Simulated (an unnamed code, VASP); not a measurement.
# SiC in two plane-wave programs, part 2 of 2

One calculation is typed for both programs; each brings its own data sets. How far apart do they land? The cell is taken from a series of runs on this material, whose earlier steps may have relaxed, scaled, displaced or heated it; both programs get it as it stands.

VASP 6.6.1 and the unnamed code.

So far: The structure; VASP: G0W0 gap, PBE0.

## 3. The unnamed code: G0W0 gap, PBE0

Level of this step: the unnamed code beside VASP: G0W0 on Kohn-Sham DFT, plane waves, PBE0 (unnamed code).

Unnamed-code runs on PAW files that the input asks for by source.

The same cell, functional and mesh now go to the unnamed code, which takes its cutoff from its data sets.

The input, input.yaml:

```yaml
crystal:
  lattice:
    - [3.0756941497, 0.0, 0.0]
    - [-1.5378470748, 2.6636292679, 0.0]
    - [0.0, 0.0, 10.07064648]
  atoms:
    - { symbol: Si, position: [0.66666667, 0.33333333, 0.93784198] }
    - { symbol: Si, position: [0.33333333, 0.66666667, 0.43784198] }
    - { symbol: Si, position: [0.0, 0.0, 0.68789438] }
    - { symbol: Si, position: [0.0, 0.0, 0.18789438] }
    - { symbol: C, position: [0.66666667, 0.33333333, 0.74980259] }
    - { symbol: C, position: [0.33333333, 0.66666667, 0.24980259] }
    - { symbol: C, position: [0.0, 0.0, 0.50046005] }
    - { symbol: C, position: [0.0, 0.0, 0.00046005] }
kpoints:
  mp_grid: { grid: [9, 9, 2] }
hamiltonian:
  xc: pbe0
  pseudopotentials: { kind: paw, source: dft }
scf:
  occupations: { method: fixed }
gw:
  n_empty_bands: 490
  ecut_chi: 190.0
  qp_bands: [v2, c2]
  qp_kpoints: band_edges
  screening: { model: contour_deformation }
```

On the command line:

```
> dft run input.yaml --threads 3 --pin off --max-ram 92160MiB --backend cuda --devices 1 --max-vram 13GiB --events-out ev --progress --plain --runs-dir out
```

Numbers of over 12 decimals in the logs are rounded to 6 here.

Output:

```text
GPUs: using 1 of 1 available (devices: 1).
Engine: dft, x86_64-unknown-linux-gnu
Pseudopotentials: kind: paw
Pseudopotential: Si, paw, valence charge 4, recommended cutoff 460 eV (normal), Si.paw
Pseudopotential: C, paw, valence charge 4, recommended cutoff 820 eV (normal), C.paw
Functional definition: PBE0
  parameter a = 0.25
  parameter kappa = 0.804
  parameter beta = 0.066725
  exchange = (1 - a)*pbe_x(kappa = kappa, mu = beta*pi^2/3) + a*exact_x
  correlation = pbe_c(beta = beta)
davidson cushion auto → on  (no smearing: the cushion is to keep the highest requested band from converging to the state above it; pin scf.eigensolver.cushion to override)
device memory: the entry about to start is reckoned to put 1.6 GiB on a device that reports 56.1 GiB free (of which the cap on the GPU budget leaves the run 13.0 GiB)
GPU FFT provider: cuFFT
GPU libraries: cuBLAS 13.8.2, cuFFT 12.4.0, cuSOLVER 12.3.4
Crystal: 8 atoms, lattice volume = 82.504 Å³
Basis set: ecut = 820 eV, 4373 PW (Γ)
Bands: 24, of which v1, the nominal top of the filled ones, is band 16 counted from 1 (15 counted from 0)
Symmetry: 12 space group operations
Space group: P63mc (ITA 186), of the structure as read, at distance tolerance 4.4e-5 Å
k-points: 24 of 162
Non-local potential: Si, projectors of the file, l = 0: 2, l = 1: 3, l = 2: 1
Non-local potential: C, projectors of the file, l = 0: 2, l = 1: 2
PAW form: soft (Blöchl's): semilocal exchange-correlation on the pseudo side does not see the compensation charge
PAW frozen core: Si, regenerated for the run's functional, and the local potential with it (the file was generated under x = pbe(κ = 0.804, μ = 0.219515), c = pbe(β = 0.066725))
PAW frozen core: C, regenerated for the run's functional, and the local potential with it (the file was generated under x = pbe(κ = 0.804, μ = 0.219515), c = pbe(β = 0.066725))
PAW one-centre angular grid: Si, 110 points (default); XC on 64 Gauss nodes
PAW one-centre angular grid: C, 110 points (default); XC on 64 Gauss nodes
Initial density: superposition of atomic densities (chi_scale 0.1, normalization cell, long waves kept (reshape's long-wave potential 0.00 eV rms))
Initial wavefunctions: pseudopotential atomic-orbital guess
GPU buffer pool allocated for 86400 grid points (all kernels)
GPU transforms: local potential and band sums: pruned to the plane-wave sphere, on 30×30×96
Functional: x = pbe(κ = 0.804, μ = 0.219515), c = pbe(β = 0.066725), warm-up for x = 0.75 pbe(κ = 0.804, μ = 0.219515) + 0.25 exact, c = pbe(β = 0.066725)
SCF iter   1: F=—  HF=-3554.400727 eV  |F-HF|=—  |Δ(HF+E_count)|=         —  Δρ=1.41e-1  dr2=1.98e1  ethr=1.00e-1  ⟨swp⟩=4.8  Hψ=2274  notcnv=0
preconditioner: auto → none  [insulator: Δε(μ)=4.124 eV  Ē_g=12.827 eV  n_scr=6 (ndim 8)  ℏωp=23.1 eV  f_vac=0.000]
iter 2 solved again at ethr=3.79e-3 eV; its pass at ethr=6.19e-2 eV (dr2=1.21e0 eV) is discarded
SCF iter   2: F=—  HF=-3548.602419 eV  |F-HF|=—  |Δ(HF+E_count)|=    5.80e0  Δρ=4.86e-2  dr2=1.22e0  ethr=3.79e-3  ⟨swp⟩=3.2  Hψ=3011  notcnv=0  defer=2
SCF iter   3: F=—  HF=-3548.287172 eV  |F-HF|=—  |Δ(HF+E_count)|=   3.15e-1  Δρ=2.04e-2  dr2=1.70e-1  ethr=3.79e-3  ⟨swp⟩=2.8  Hψ=1303  notcnv=0
SCF iter   4: F=—  HF=-3548.292919 eV  |F-HF|=—  |Δ(HF+E_count)|=   5.75e-3  Δρ=3.45e-3  dr2=8.61e-3  ethr=5.31e-4  ⟨swp⟩=3.5  Hψ=1570  notcnv=0  defer=3
SCF iter   5: F=—  HF=-3548.290047 eV  |F-HF|=—  |Δ(HF+E_count)|=   2.87e-3  Δρ=1.03e-3  dr2=7.89e-4  ethr=2.69e-5  ⟨swp⟩=4.3  Hψ=1651  notcnv=0  defer=2
SCF iter   6: F=-3548.289780 eV  HF=-3548.289864 eV  |F-HF|=8.44e-5  |Δ(HF+E_count)|=   1.83e-4  Δρ=2.89e-4  dr2=1.04e-4  ethr=2.47e-6  ⟨swp⟩=4.2  Hψ=1757  notcnv=0  defer=1
SCF 1 stopped early in 6 iterations: F = -3548.289780 eV  dr2 = 1.04e-4
  greatest PAW one-centre occupation: 0.484 electrons in one spin orbital (limit 2), on the Si atom at site 3 (counted from 0), in its partial waves of l = 0
device memory: the entry about to start is reckoned to put 2.1 GiB (of the 2.3 GiB reckoned in all, the device holds 0.2 GiB already) on a device that reports 69.0 GiB free (of which the cap on the GPU budget leaves the run 12.8 GiB)
GPU FFT provider: cuFFT
GPU libraries: cuBLAS 13.8.2, cuFFT 12.4.0, cuSOLVER 12.3.4
Initial density: handed on by an earlier stage of this run
Initial wavefunctions: those handed on with the density
GPU buffer pool allocated for 86400 grid points (all kernels)
GPU transforms: local potential and band sums: pruned to the plane-wave sphere, on 30×30×96
Functional: x = 0.75 pbe(κ = 0.804, μ = 0.219515) + 0.25 exact, c = pbe(β = 0.066725)
[...]
Exchange-term sweep: 14 of 24 (spin, k) points
Exchange-term sweep: 15 of 24 (spin, k) points
Exchange-term sweep: 16 of 24 (spin, k) points
Exchange-term sweep: 17 of 24 (spin, k) points
Exchange-term sweep: 18 of 24 (spin, k) points
Exchange-term sweep: 20 of 24 (spin, k) points
Exchange-term sweep: 21 of 24 (spin, k) points
Exchange-term sweep: 22 of 24 (spin, k) points
Exchange-term sweep: 23 of 24 (spin, k) points
Exchange-term sweep: 24 of 24 (spin, k) points
G₀W₀ screening: q 1/24
[... further progress lines ...]
device memory: the entry about to start is reckoned to put 0.6 GiB on a device that reports 57.1 GiB free (of which the cap on the GPU budget leaves the run 13.0 GiB)
NSCF: frozen V_eff on 1 k-points
device memory: the entry about to start is reckoned to put 0.6 GiB on a device that reports 56.0 GiB free (of which the cap on the GPU budget leaves the run 13.0 GiB)
NSCF: frozen V_eff on 1 k-points
hybrid SCF converged: 2 outer / 10 inner (+6 warm-up), last move |dexx| = 2.02e-7 eV, tail = 7.48e-8 eV
Stability not checked: this state was not tested for a lower state beside it, because the functional holds exact exchange (a hybrid, or Hartree-Fock), whose exchange loop this test does not read (fock_operator; see scf.lower_state_search)
Free energy (F): -3551.709242 eV
Frozen-core exchange: fock
Harris-Foulkes:  -3551.709242 eV  (|F-HF|=2.18e-11)
Internal energy: -3551.709242 eV  (E = F + TS)
E sigma→0 (E₀):  -3551.709242 eV
Fermi energy:    8.648511 eV
--- Per-component energies (eV) ---
  E_band       = 65.014154
  E_kinetic    = 598.495409
  E_local      = -437.983557  (includes V_loc(G=0)·N_el)
  E_nonlocal   = 170.359781
  E_hartree    = 128.090824
  E_xc         = -350.189927
  E_vxc        = -341.552302  (∫ρ·V_xc dr)
  E_exx        = -74.110652  (= α·E_x^exact, valence–valence)
  E_paw        = -2446.553602  (= ΣΔE_a)
  E_vpaw       = -32.267357  (= ΣTr[D̂ρ^β])
  E_aug_tail   = -0.000021  (compensation charges beyond the density's cutoff)
  E_ewald      = -1139.521310
  E_core_change = -0.296187  (= ΣΔE_core)
  E_smearing   = -0.000000  (= −TS)
  E_closure    = 0.000000  (closes the sum)
  Σ components = -3551.709242   (vs F -3551.709242, Δ=4.55e-13)
--- Band table (eV; the first three rows and the last of 24) ---
  k-point 0: bands = [... 12 lower, 7.9998, 8.5967, 8.6485, 8.6485, 15.6717, 16.2798, 16.9571, 16.9766, ... 1 higher]
  k-point 1: bands = [... 12 lower, 8.4192, 8.4192, 8.4192, 8.4192, 15.8903, 15.8903, 17.4378, 17.4378, ... 1 higher]
  k-point 2: bands = [... 12 lower, 7.6764, 7.8054, 8.4386, 8.5370, 15.9322, 16.6144, 16.6669, 17.3009, ... 1 higher]
  k-point 23: bands = [... 12 lower, 5.6229, 5.6229, 5.9482, 5.9482, 13.5880, 13.5880, 17.3400, 17.3400, ... 1 higher]
  guard bands above this table: 3 of the run's 24 bands. The solve was not asked for them (output.publish_guard_bands: true or output.eigenvalues: true publishes all)
--- G₀W₀: contour deformation, 6 samples at zero and on the imaginary axis and 1 off it, 162 q-points, 490 empty bands' worth ---
  eigenvalues of the whole cell's RPA ε∞ on this k-mesh (on a slab, of 1 + 4πα/V) = 5.1478, 5.1478, 5.3068; static W/v taken at q = 0 is 0.191794
  bands read: the sum over 506 bands ends inside a degenerate multiplet in 2 slots, whose members it reads at an even weight; the widest, k=0: bands 506 to 507 (counted from 1) at 1/2 each
  gw.qp_kpoints: band_edges: 14 of 24 stored k-points solved, in 1 pass; an edge of the gap read off the rows below is read off those points alone
    valence top: of the k-points left out ik 11 came nearest to being solved in a further pass, in band 16 (counted from 1, as in the quasiparticle table): it holds the edge there only if its correction is more favourable than any solved in that band by at least 0.858 eV; those differ by 0.048 eV
    conduction bottom: of the k-points left out ik 14 came nearest to being solved in a further pass, in band 17 (counted from 1, as in the quasiparticle table): it holds the edge there only if its correction is more favourable than any solved in that band by at least 0.867 eV; those differ by 0.032 eV
    ik  band        ε_KS         Σx   Σc(E_QP)       V_xc       Z   E_QP_lin       E_QP  E_QP is
     0    15      8.6485   -18.3206     1.6351   -16.6807  0.8203     8.6437     8.6437  root
     0    16      8.6485   -18.3206     1.6351   -16.6807  0.8203     8.6437     8.6437  root
     0    17     15.6717    -8.9103    -4.5820   -13.3538  0.8319    15.5334    15.5332  root
     0    18     16.2798    -8.7392    -4.6847   -13.2796  0.8297    16.1357    16.1355  root
     1    15      8.4192   -18.3643     1.6863   -16.6670  0.8197     8.4081     8.4081  root
     1    16      8.4192   -18.3643     1.6863   -16.6670  0.8197     8.4081     8.4081  root
     1    17     15.8903    -8.8568    -4.6155   -13.3329  0.8313    15.7509    15.7508  root
     1    18     15.8903    -8.8568    -4.6155   -13.3329  0.8313    15.7509    15.7508  root
     2    15      8.4386   -18.3075     1.6575   -16.6349  0.8198     8.4236     8.4236  root
     2    16      8.5370   -18.4175     1.6660   -16.7413  0.8199     8.5268     8.5268  root
     2    17     15.9322    -7.8346    -4.5987   -12.2884  0.8329    15.7873    15.7872  root
     2    18     16.6144    -8.1011    -4.7018   -12.6645  0.8305    16.4761    16.4760  root
     3    15      8.2446   -18.4143     1.7258   -16.6718  0.8193     8.2279     8.2279  root
     3    16      8.2446   -18.4143     1.7258   -16.6718  0.8193     8.2279     8.2279  root
     3    17     16.1043    -7.8403    -4.6299   -12.3245  0.8322    15.9588    15.9586  root
     3    18     16.1043    -7.8403    -4.6299   -12.3245  0.8322    15.9588    15.9586  root
     4    15      7.9309   -18.2941     1.7413   -16.5281  0.8187     7.9062     7.9062  root
     4    16      8.1549   -18.5147     1.7550   -16.7383  0.8189     8.1335     8.1335  root
     4    17     14.5366    -7.1846    -4.3425   -11.3656  0.8394    14.3752    14.3750  root
     4    18     15.1718    -6.9886    -4.4825   -11.3102  0.8355    15.0110    15.0108  root
     5    15      7.7679   -18.4578     1.8296   -16.6006  0.8179     7.7404     7.7404  root
     5    16      7.7679   -18.4578     1.8296   -16.6006  0.8179     7.7404     7.7404  root
     5    17     14.7107    -7.1689    -4.3838   -11.3885  0.8386    14.5466    14.5464  root
     5    18     14.7107    -7.1689    -4.3838   -11.3885  0.8386    14.5466    14.5464  root
[...]
22    15      5.5135   -18.0123     2.2251   -15.7410  0.8101     5.4672     5.4672  root
    22    16      6.7997   -18.7307     2.0620   -16.6194  0.8141     6.7504     6.7504  root
    22    17     14.3680    -6.7123    -4.2490   -10.7956  0.8381    14.2024    14.2023  root
    22    18     14.3680    -6.7123    -4.2490   -10.7956  0.8381    14.2024    14.2023  root
    23    15      5.9482   -18.3767     2.2118   -16.1118  0.8110     5.8951     5.8951  root
    23    16      5.9482   -18.3767     2.2118   -16.1118  0.8110     5.8951     5.8951  root
    23    17     13.5880    -6.5492    -4.1531   -10.5396  0.8432    13.4254    13.4253  root
    23    18     13.5880    -6.5492    -4.1531   -10.5396  0.8432    13.4254    13.4253  root
```

It took 2.7 min on 1 × NVIDIA H100 80GB HBM3 (shared by up to 6 runs) with 3 threads of AMD EPYC 7R13 (Zen 3), shared host; peak memory 3.4 GiB.

## 4. Side by side

Known differences besides the potentials themselves: exact exchange at q = 0 is treated differently, which shows on coarse meshes; VASP keeps PBE cores, the unnamed code makes them for the functional; fixed occupations in the unnamed code, narrow Gaussian smearing in VASP; the cutoff is 820 eV in the unnamed code and 440 eV in VASP; the unnamed code integrates over frequency by contour deformation, VASP on a grid of NOMEGA points; the unnamed code's G0W0 levels solve the quasiparticle equation, VASP's are linearised. Total energies have different zeros and are not compared.

The two programs side by side:

```
                   quantity  unnamed  VASP  difference
  G0W0 gap on the mesh (eV)    3.82  3.81       +0.01
Kohn-Sham gap under it (eV)    3.99  3.99       -0.01
```

## 5. What came out

| Quantity | Value |
| --- | --- |
| difference in G0W0 gap on the mesh (G0W0 gap, PBE0) | 0.0079 eV |

In words: The difference in G0W0 gap on the mesh is 0.0079 eV (G0W0 gap, PBE0). How closely two codes agree says nothing of how well the functional describes the real material.

[Lines on the potential files, build, host, timing and source positions are cut from VASP's logs without a mark.]

[Logs are printed without paths, hosts, clocks, repeated set-up lines and the standing remarks that a program may print on its own settings, such as how far it seeks lower states.]

[Hosts, paths, dates, database ids (printed as entryN), source tags and the programs' standing remarks are cut or masked in the printed files.]

[VASP runs that did not converge can be left out without a line of their own.]
